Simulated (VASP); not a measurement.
**BiN with BLYP: from relaxation to properties**

What structure does BiN take at this level, and what are its properties? The steps: first try, rough relaxation of the start cell, full relaxation (BLYP), density, ELF and potential (BLYP), bands along the symmetry lines (BLYP), total and projected DOS (BLYP), NMR shifts (BLYP), zone-centre phonons (BLYP) and core levels (BLYP). The cell is invented: it takes the structure of COD entry 9008670, LuN (space group 225 there), with some of its atoms replaced by other elements, volume scaled by an estimate. It may not be a known or stable phase.

Main program and level: VASP 6.6.1; BLYP; plane waves and PAW (Bi_d, N); invented cell.

## 1. Set-up

It takes space group Fm-3m (No. 225, cubic). The conventional cell has a = 5.253 Å, b = 5.253 Å, c = 5.253 Å, α = 90.00°, β = 90.00°, γ = 90.00°. Bi has 6 N at 2.63 Å nearest. N has 6 Bi at 2.63 Å nearest. It derives from LuN. it takes the structure of COD entry 9008670, LuN (space group 225 there), with some of its atoms replaced by other elements, volume scaled by an estimate. Farther neighbours and most contacts between anions are not listed.

Structure file:

```cif
data_structure
_symmetry_space_group_name_H-M 'Fm-3m'
_symmetry_Int_Tables_number 225
_cell_length_a 5.2528
_cell_length_b 5.2528
_cell_length_c 5.2528
_cell_angle_alpha 90.000
_cell_angle_beta 90.000
_cell_angle_gamma 90.000
_cell_volume 144.93
loop_
_atom_site_label
_atom_site_type_symbol
_atom_site_symmetry_multiplicity
_atom_site_Wyckoff_symbol
_atom_site_fract_x
_atom_site_fract_y
_atom_site_fract_z
_atom_site_occupancy
Bi1 Bi 4 a 0.00000 0.00000 0.00000 1
N1 N 4 b 0.50000 0.00000 0.00000 1
```

## 2. First try

This run is made with a changed input; what comes of it follows.

Contents of INCAR:

```
SYSTEM = BiN
PREC = Accurate
ENCUT = 520
EDIFF = 1E-06
NELM = 80
ISMEAR = -1
SIGMA = 0.05
LREAL = .FALSE.
ALGO = Normal
GGA = XX
ALDAX = 1
AGGAX = 1
AGGAC = 1
ALDAC = 0
NBANDS = 16
LORBIT = 11
LWAVE = .FALSE.
LCHARG = .FALSE.
IBRION = 2
NSW = 30
ISIF = 3
EDIFFG = -0.01
```

Contents of POSCAR:

```
BiN
1.0
    0.0000000000      2.6263860000      2.6263860000
    2.6263860000      0.0000000000      2.6263860000
    2.6263860000      2.6263860000      0.0000000000
Bi N
1 1
Direct
    0.0000000000      0.0000000000      0.0000000000
    0.5000000000      0.5000000000      0.5000000000
```

Contents of KPOINTS:

```
Automatic mesh
0
Gamma
7 7 7
0 0 0
```

Potentials, in the order of the species: Bi_d and N (PBE family, release 64).

Started as:

```sh
$ mpirun -np 1 vasp_std
```

The program printed:

```text
[banner, memory and clock lines left out]
running    1 mpi-ranks, on    1 nodes
[...]
|                                                                             |
|     EEEEEEE  RRRRRR   RRRRRR   OOOOOOO  RRRRRR      ###     ###     ###     |
|     E        R     R  R     R  O     O  R     R     ###     ###     ###     |
|     E        R     R  R     R  O     O  R     R     ###     ###     ###     |
|     EEEEE    RRRRRR   RRRRRR   O     O  RRRRRR       #       #       #      |
|     E        R   R    R   R    O     O  R   R                               |
|     E        R    R   R    R   O     O  R    R      ###     ###     ###     |
|     EEEEEEE  R     R  R     R  OOOOOOO  R     R     ###     ###     ###     |
|                                                                             |
|     Error: One of the selected functionals does not exist.                  |
|                                                                             |
|       ---->  I REFUSE TO CONTINUE WITH THIS SICK JOB ... BYE!!! <----       |
|                                                                             |

1
```

It took 0.6 s on 1 MPI rank of Intel Xeon 6975P-C (Granite Rapids), shared host.

Lines that name or quote the potential files are left out of all logs, and their timing lines are given in words.

The run ended with an error.

VASP's message: “Error: One of the selected functionals does not exist.”. No number of this run is used.

The fault in the input: unknown functional word (GGA = "XX"). Use a GGA word that VASP lists.

## 3. Rough relaxation of the start cell

The start is only an estimate, so a cheap relaxation brings it near a minimum before any careful run.

Contents of INCAR:

```
SYSTEM = BiN
PREC = Normal
ENCUT = 520
EDIFF = 1E-05
NELM = 60
ISMEAR = -1
SIGMA = 0.05
LREAL = .FALSE.
ALGO = Fast
GGA = B5
ALDAX = 1
AGGAX = 1
AGGAC = 1
ALDAC = 0
NBANDS = 16
LORBIT = 11
LWAVE = .FALSE.
LCHARG = .FALSE.
IBRION = 2
NSW = 40
ISIF = 3
EDIFFG = -0.04
```

POSCAR is that of step 2.

Contents of KPOINTS:

```
Automatic mesh
0
Gamma
5 5 5
0 0 0
```

Started as:

```sh
$ mpirun -np 1 vasp_std
```

The program printed:

```text
[banner, memory and clock lines left out]
running    1 mpi-ranks, on    1 nodes
 distrk:  each k-point on    1 cores,    1 groups
 distr:  one band on    1 cores,    1 groups

 POSCAR found type information on POSCAR BiN
 POSCAR found :  2 types and       2 ions
|                                                                             |
|               ----> ADVICE to this user running VASP <----                  |
|                                                                             |
|     You enforced a specific xc type in the INCAR file but a different       |
|     [... a line on the potential file left out ...]
|     I HOPE YOU KNOW WHAT YOU ARE DOING!                                     |
|                                                                             |

 LDA part: xc-table for (Slater(with rela. corr.)+VWN5), standard interpolation
 POSCAR, INCAR and KPOINTS ok, starting setup
 FFT: planning ... GRIDC
 FFT: planning ... GRID_SOFT
 FFT: planning ... GRID
 WAVECAR not read
 entering main loop
       N       E                     dE             d eps       ncg     rms          rms(c)
DAV:   1     0.162216392643E+03    0.16222E+03   -0.10712E+04   336   0.152E+03
DAV:   2     0.335181320056E-01   -0.16218E+03   -0.15682E+03   360   0.404E+02
DAV:   3    -0.119862814072E+02   -0.12020E+02   -0.11983E+02   376   0.104E+02
DAV:   4    -0.122832497352E+02   -0.29697E+00   -0.29688E+00   440   0.171E+01
DAV:   5    -0.122907706827E+02   -0.75209E-02   -0.75209E-02   464   0.244E+00    0.953E+00
RMM:   6    -0.102146317791E+02    0.20761E+01   -0.61916E+00   329   0.139E+01    0.603E+00
RMM:   7    -0.959273667509E+01    0.62190E+00   -0.75166E-01   337   0.836E+00    0.149E+00
RMM:   8    -0.957432928149E+01    0.18407E-01   -0.79624E-02   339   0.252E+00    0.567E-01
RMM:   9    -0.957359843518E+01    0.73085E-03   -0.27797E-02   342   0.152E+00    0.113E-01
RMM:  10    -0.957419711175E+01   -0.59868E-03   -0.51423E-03   366   0.700E-01    0.121E-01
RMM:  11    -0.957415392000E+01    0.43192E-04   -0.12941E-03   347   0.380E-01    0.117E-02
RMM:  12    -0.957417901630E+01   -0.25096E-04   -0.36652E-04   393   0.173E-01    0.132E-02
RMM:  13    -0.957418334943E+01   -0.43331E-05   -0.40078E-05   273   0.613E-02
   1 F= -.95741833E+01 E0= -.95741725E+01  d E =-.957418E+01
 curvature:   0.00 expect dE= 0.000E+00 dE for cont linesearch  0.000E+00
 trial: gam= 0.00000 g(F)=  0.721E-60 g(S)=  0.131E-01 ort = 0.000E+00 (trialstep = 0.100E+01)
 search vector abs. value=  0.131E-01
 bond charge predicted
       N       E                     dE             d eps       ncg     rms          rms(c)
DAV:   1    -0.975924580523E+01   -0.18507E+00   -0.45578E+00   456   0.338E+01    0.248E+00
RMM:   2    -0.960146627932E+01    0.15778E+00   -0.24822E-01   322   0.672E+00    0.892E-01
RMM:   3    -0.957453597216E+01    0.26930E-01   -0.90151E-02   346   0.393E+00    0.290E-01
RMM:   4    -0.957422470394E+01    0.31127E-03   -0.23884E-02   373   0.164E+00    0.952E-02
RMM:   5    -0.957472253361E+01   -0.49783E-03   -0.39223E-03   365   0.715E-01    0.508E-02
RMM:   6    -0.957491542484E+01   -0.19289E-03   -0.13058E-03   369   0.425E-01    0.438E-02
RMM:   7    -0.957488804822E+01    0.27377E-04   -0.24874E-04   344   0.228E-01    0.348E-03
RMM:   8    -0.957489805425E+01   -0.10006E-04   -0.10665E-04   289   0.120E-01    0.555E-03
RMM:   9    -0.957489787639E+01    0.17787E-06   -0.10238E-05   211   0.432E-02
   2 F= -.95748979E+01 E0= -.95748904E+01  d E =-.714527E-03
 trial-energy change:   -0.000715  1 .order   -0.000940   -0.013100    0.011221
 step:   0.5248(harm=  0.5386)  dis= 0.00000  next Energy=    -9.577588 (dE=-0.340E-02)
 bond charge predicted
       N       E                     dE             d eps       ncg     rms          rms(c)
DAV:   1    -0.961853239182E+01   -0.43634E-01   -0.10733E+00   392   0.172E+01    0.117E+00
RMM:   2    -0.958367532217E+01    0.34857E-01   -0.57950E-02   321   0.327E+00    0.422E-01
RMM:   3    -0.957751530494E+01    0.61600E-02   -0.19464E-02   343   0.188E+00    0.152E-01
RMM:   4    -0.957736931763E+01    0.14599E-03   -0.63155E-03   376   0.857E-01    0.472E-02
RMM:   5    -0.957746310406E+01   -0.93786E-04   -0.90916E-04   373   0.355E-01    0.262E-02
RMM:   6    -0.957750532192E+01   -0.42218E-04   -0.36573E-04   360   0.227E-01    0.262E-02
RMM:   7    -0.957748866528E+01    0.16657E-04   -0.76949E-05   297   0.122E-01    0.215E-03
RMM:   8    -0.957749137915E+01   -0.27139E-05   -0.24685E-05   236   0.627E-02
   3 F= -.95774914E+01 E0= -.95774825E+01  d E =-.330803E-02
 curvature:  -0.27 expect dE=-0.146E-04 dE for cont linesearch -0.146E-04
 trial: gam=-0.06019 g(F)=  0.211E-60 g(S)=  0.542E-04 ort = 0.843E-03 (trialstep = 0.905E+00)
 search vector abs. value=  0.224E-06
 reached required accuracy - stopping structural energy minimisation
```

It took 8.2 s on 1 MPI rank; peak memory 0.14 GiB.

OUTCAR, selected parts (step 3):

```text
ion  position               nearest neighbor table
   1  0.000  0.000  0.000-   2 2.63   2 2.63   2 2.63   2 2.63   2 2.63   2 2.63
   2  0.500  0.500  0.500-   1 2.63   1 2.63   1 2.63   1 2.63   1 2.63   1 2.63

  LATTYP: Found a face centered cubic cell.
 ALAT       =     5.2527720000

 Subroutine GETGRP returns: Found 48 space group operations
 (whereof 48 operations were pure point group operations)

The static configuration has the point symmetry O_h .

 Found     10 irreducible k-points:

   k-points           NKPTS =     10   k-points in BZ     NKDIM =     10   number of bands    NBANDS=     16

   dimension x,y,z NGX =    24 NGY =   24 NGZ =   24
   dimension x,y,z NGXF=    48 NGYF=   48 NGZF=   48

   ENCUT  =  520.0 eV  38.22 Ry    6.18 a.u.   6.91  6.91  6.91*2*pi/ulx,y,z

   NELECT =      20.0000    total number of electrons

 k-points in reciprocal lattice and weights: Automatic mesh
   0.00000000  0.00000000  0.00000000       0.008
   0.20000000  0.00000000  0.00000000       0.064
   0.40000000  0.00000000  0.00000000       0.064
   0.20000000  0.20000000  0.00000000       0.048
   0.40000000  0.20000000  0.00000000       0.192
  -0.40000000  0.20000000  0.00000000       0.192
  -0.20000000  0.20000000  0.00000000       0.096
   0.40000000  0.40000000  0.00000000       0.048
  -0.40000000  0.40000000  0.00000000       0.096
  -0.40000000  0.40000000  0.20000000       0.192

 average (electrostatic) potential at core
       1-103.2245       2 -60.0255

 E-fermi :   8.8361

 k-point     1 :       0.0000    0.0000    0.0000
  band No.  band energies     occupation
    ...
      6      -7.2924      2.00000
      7       0.9715      2.00000
      8       6.5730      2.00000
      9       6.5730      2.00000
     10       6.5730      2.00000
     11      14.2528      0.00000
     12      14.2528      0.00000
     13      14.2528      0.00000
     14      18.1763      0.00000
     15      18.1816      0.00000
    ...

 k-point     2 :       0.2000    0.0000    0.0000
  band No.  band energies     occupation
    ...
      6      -6.7549      2.00000
      7      -0.0918      2.00000
      8       6.7208      2.00000
      9       6.7208      2.00000
     10       7.1016      2.00000
     11      11.5797      0.00000
     12      12.8775      0.00000
     13      12.8775      0.00000
     14      16.8131      0.00000
     15      19.2154      0.00000
    ...

 k-point     3 :       0.4000    0.0000    0.0000
  band No.  band energies     occupation
    ...
      6      -5.3522      2.00000
      7      -2.1935      2.00000
      8       7.0612      2.00000
      9       7.0612      2.00000
     10       7.7158      2.00000
     11       9.3196      0.00013
     12      11.1863      0.00000
     13      11.1863      0.00000
     14      17.4799      0.00000
     15      21.5130      0.00000
    ...

  Total       -0.0273684     -0.0273684     -0.0273684     -0.0000000      0.0000000     -0.0000000
  in kB       -1.2299574     -1.2299574     -1.2299574     -0.0000000      0.0000000     -0.0000000
  external PRESSURE =      -1.2299574 kB  Pullay stress =       0.0000000 kB

  energy-cutoff  :      520.00
  volume of cell :       35.65
      direct lattice vectors                 reciprocal lattice vectors
     0.000000000  2.612240538  2.612240538    -0.191406569  0.191406569  0.191406569
     2.612240538  0.000000000  2.612240538     0.191406569 -0.191406569  0.191406569
     2.612240538  2.612240538  0.000000000     0.191406569  0.191406569 -0.191406569

 POSITION                                       TOTAL-FORCE (eV/Angst)
 -----------------------------------------------------------------------------------
      0.00000      0.00000      0.00000         0.000000      0.000000     -0.000000
      2.61224      2.61224      2.61224        -0.000000      0.000000      0.000000
 -----------------------------------------------------------------------------------
    total drift:                                0.000000     -0.000000     -0.000000

  FREE ENERGIE OF THE ION-ELECTRON SYSTEM (eV)
  ---------------------------------------------------
  free  energy   TOTEN  =        -9.5774913792 eV

  energy  without entropy=       -9.5774736141  energy(sigma->0) =       -9.57748250

 reached required accuracy - stopping structural energy minimisation

 total charge
# of ion       s       p       d       tot
------------------------------------------
    1        1.633   0.985   9.987  12.606
    2        1.304   2.233   0.000   3.537
--------------------------------------------------
tot          2.937   3.218   9.987  16.142

[... 3 further parts left out ...]
```

CONTCAR:

```
BiN
   1.00000000000000
     0.0000000000000000    2.6122405384993819    2.6122405384993819
     2.6122405384993819    0.0000000000000000    2.6122405384993819
     2.6122405384993819    2.6122405384993819    0.0000000000000000
  Bi              N
     1     1
Direct
     0.0000000000000000    0.0000000000000000    0.0000000000000000
     0.5000000000000000    0.5000000000000000    0.5000000000000000
```

The gap is read on the k-mesh alone, so it is an upper bound where the band edges lie off the mesh. This relaxation is a rough one on cheap settings, only to bring the start near its minimum. The PAW data sets were made with PBE, which is usual practice but a small mismatch for other functionals. The run keeps the 48 symmetry operations of its start, so it cannot find a distortion of lower symmetry.

Step by step:

```tsv
step	energy less that of the first step (eV)	largest force (eV/Å)	pressure (GPa)	volume (Å³)
1	0.0000	0.0000	-1.88	36.23
2	-0.0007	0.0000	1.66	35.13
3	-0.0033	0.0000	-0.12	35.65
```

```tsv
conventional cell, symmetrised	before	after	change
a (Å)	5.253	5.224	-0.5 %
b (Å)	5.253	5.224	-0.5 %
c (Å)	5.253	5.224	-0.5 %
volume (Å³/atom)	18.12	17.83	-1.6 %
```

The relaxed structure:

```cif
data_structure
_symmetry_space_group_name_H-M 'P 1'
_symmetry_Int_Tables_number 1
_cell_length_a 3.6943
_cell_length_b 3.6943
_cell_length_c 3.6943
_cell_angle_alpha 60.000
_cell_angle_beta 60.000
_cell_angle_gamma 60.000
_cell_volume 35.65
loop_
_atom_site_label
_atom_site_type_symbol
_atom_site_fract_x
_atom_site_fract_y
_atom_site_fract_z
_atom_site_occupancy
Bi1 Bi 0.00000 0.00000 0.00000 1
N2 N 0.50000 0.50000 0.50000 1
```

A gap read on the k-mesh alone can miss the band edges.

This step gave:

```yaml
electrons: 20
bands: 16
irreducible_k_points: 10
symmetry_operations: 48
free_energy_toten: -9.577 eV
fermi_energy: 8.836 eV
pressure: -0.1230 GPa
metallic: no
valence_top_at_k: -0.2, 0.2, 0
conduction_bottom_at_k: 0.4, 0, 0
least_direct_gap_at_k: -0.2, 0.2, 0
scf_cycles_over_all_ionic_steps: 30
gap_on_the_k_mesh: 0.9508 eV
least_direct_gap_on_the_k_mesh: 0.9675 eV
```

It ends with forces that vanish by symmetry and a pressure of -0.12 GPa.

(Continued in part 2 of 6.)

[Lines on the potential files, build, host, timing and source positions are cut from VASP's logs without a mark.]

[Logs are printed without paths, hosts, clocks, repeated set-up lines and the standing remarks that a program may print on its own settings, such as how far it seeks lower states.]

[Hosts, paths, dates, database ids (printed as entryN), source tags and the programs' standing remarks are cut or masked in the printed files.]

[A measured line is paired with the nearest computed mode of its activity, which favours agreement.]

[In band tables of VASP the shares of atoms and orbitals are scaled to a sum of 1 inside the atoms' spheres.]
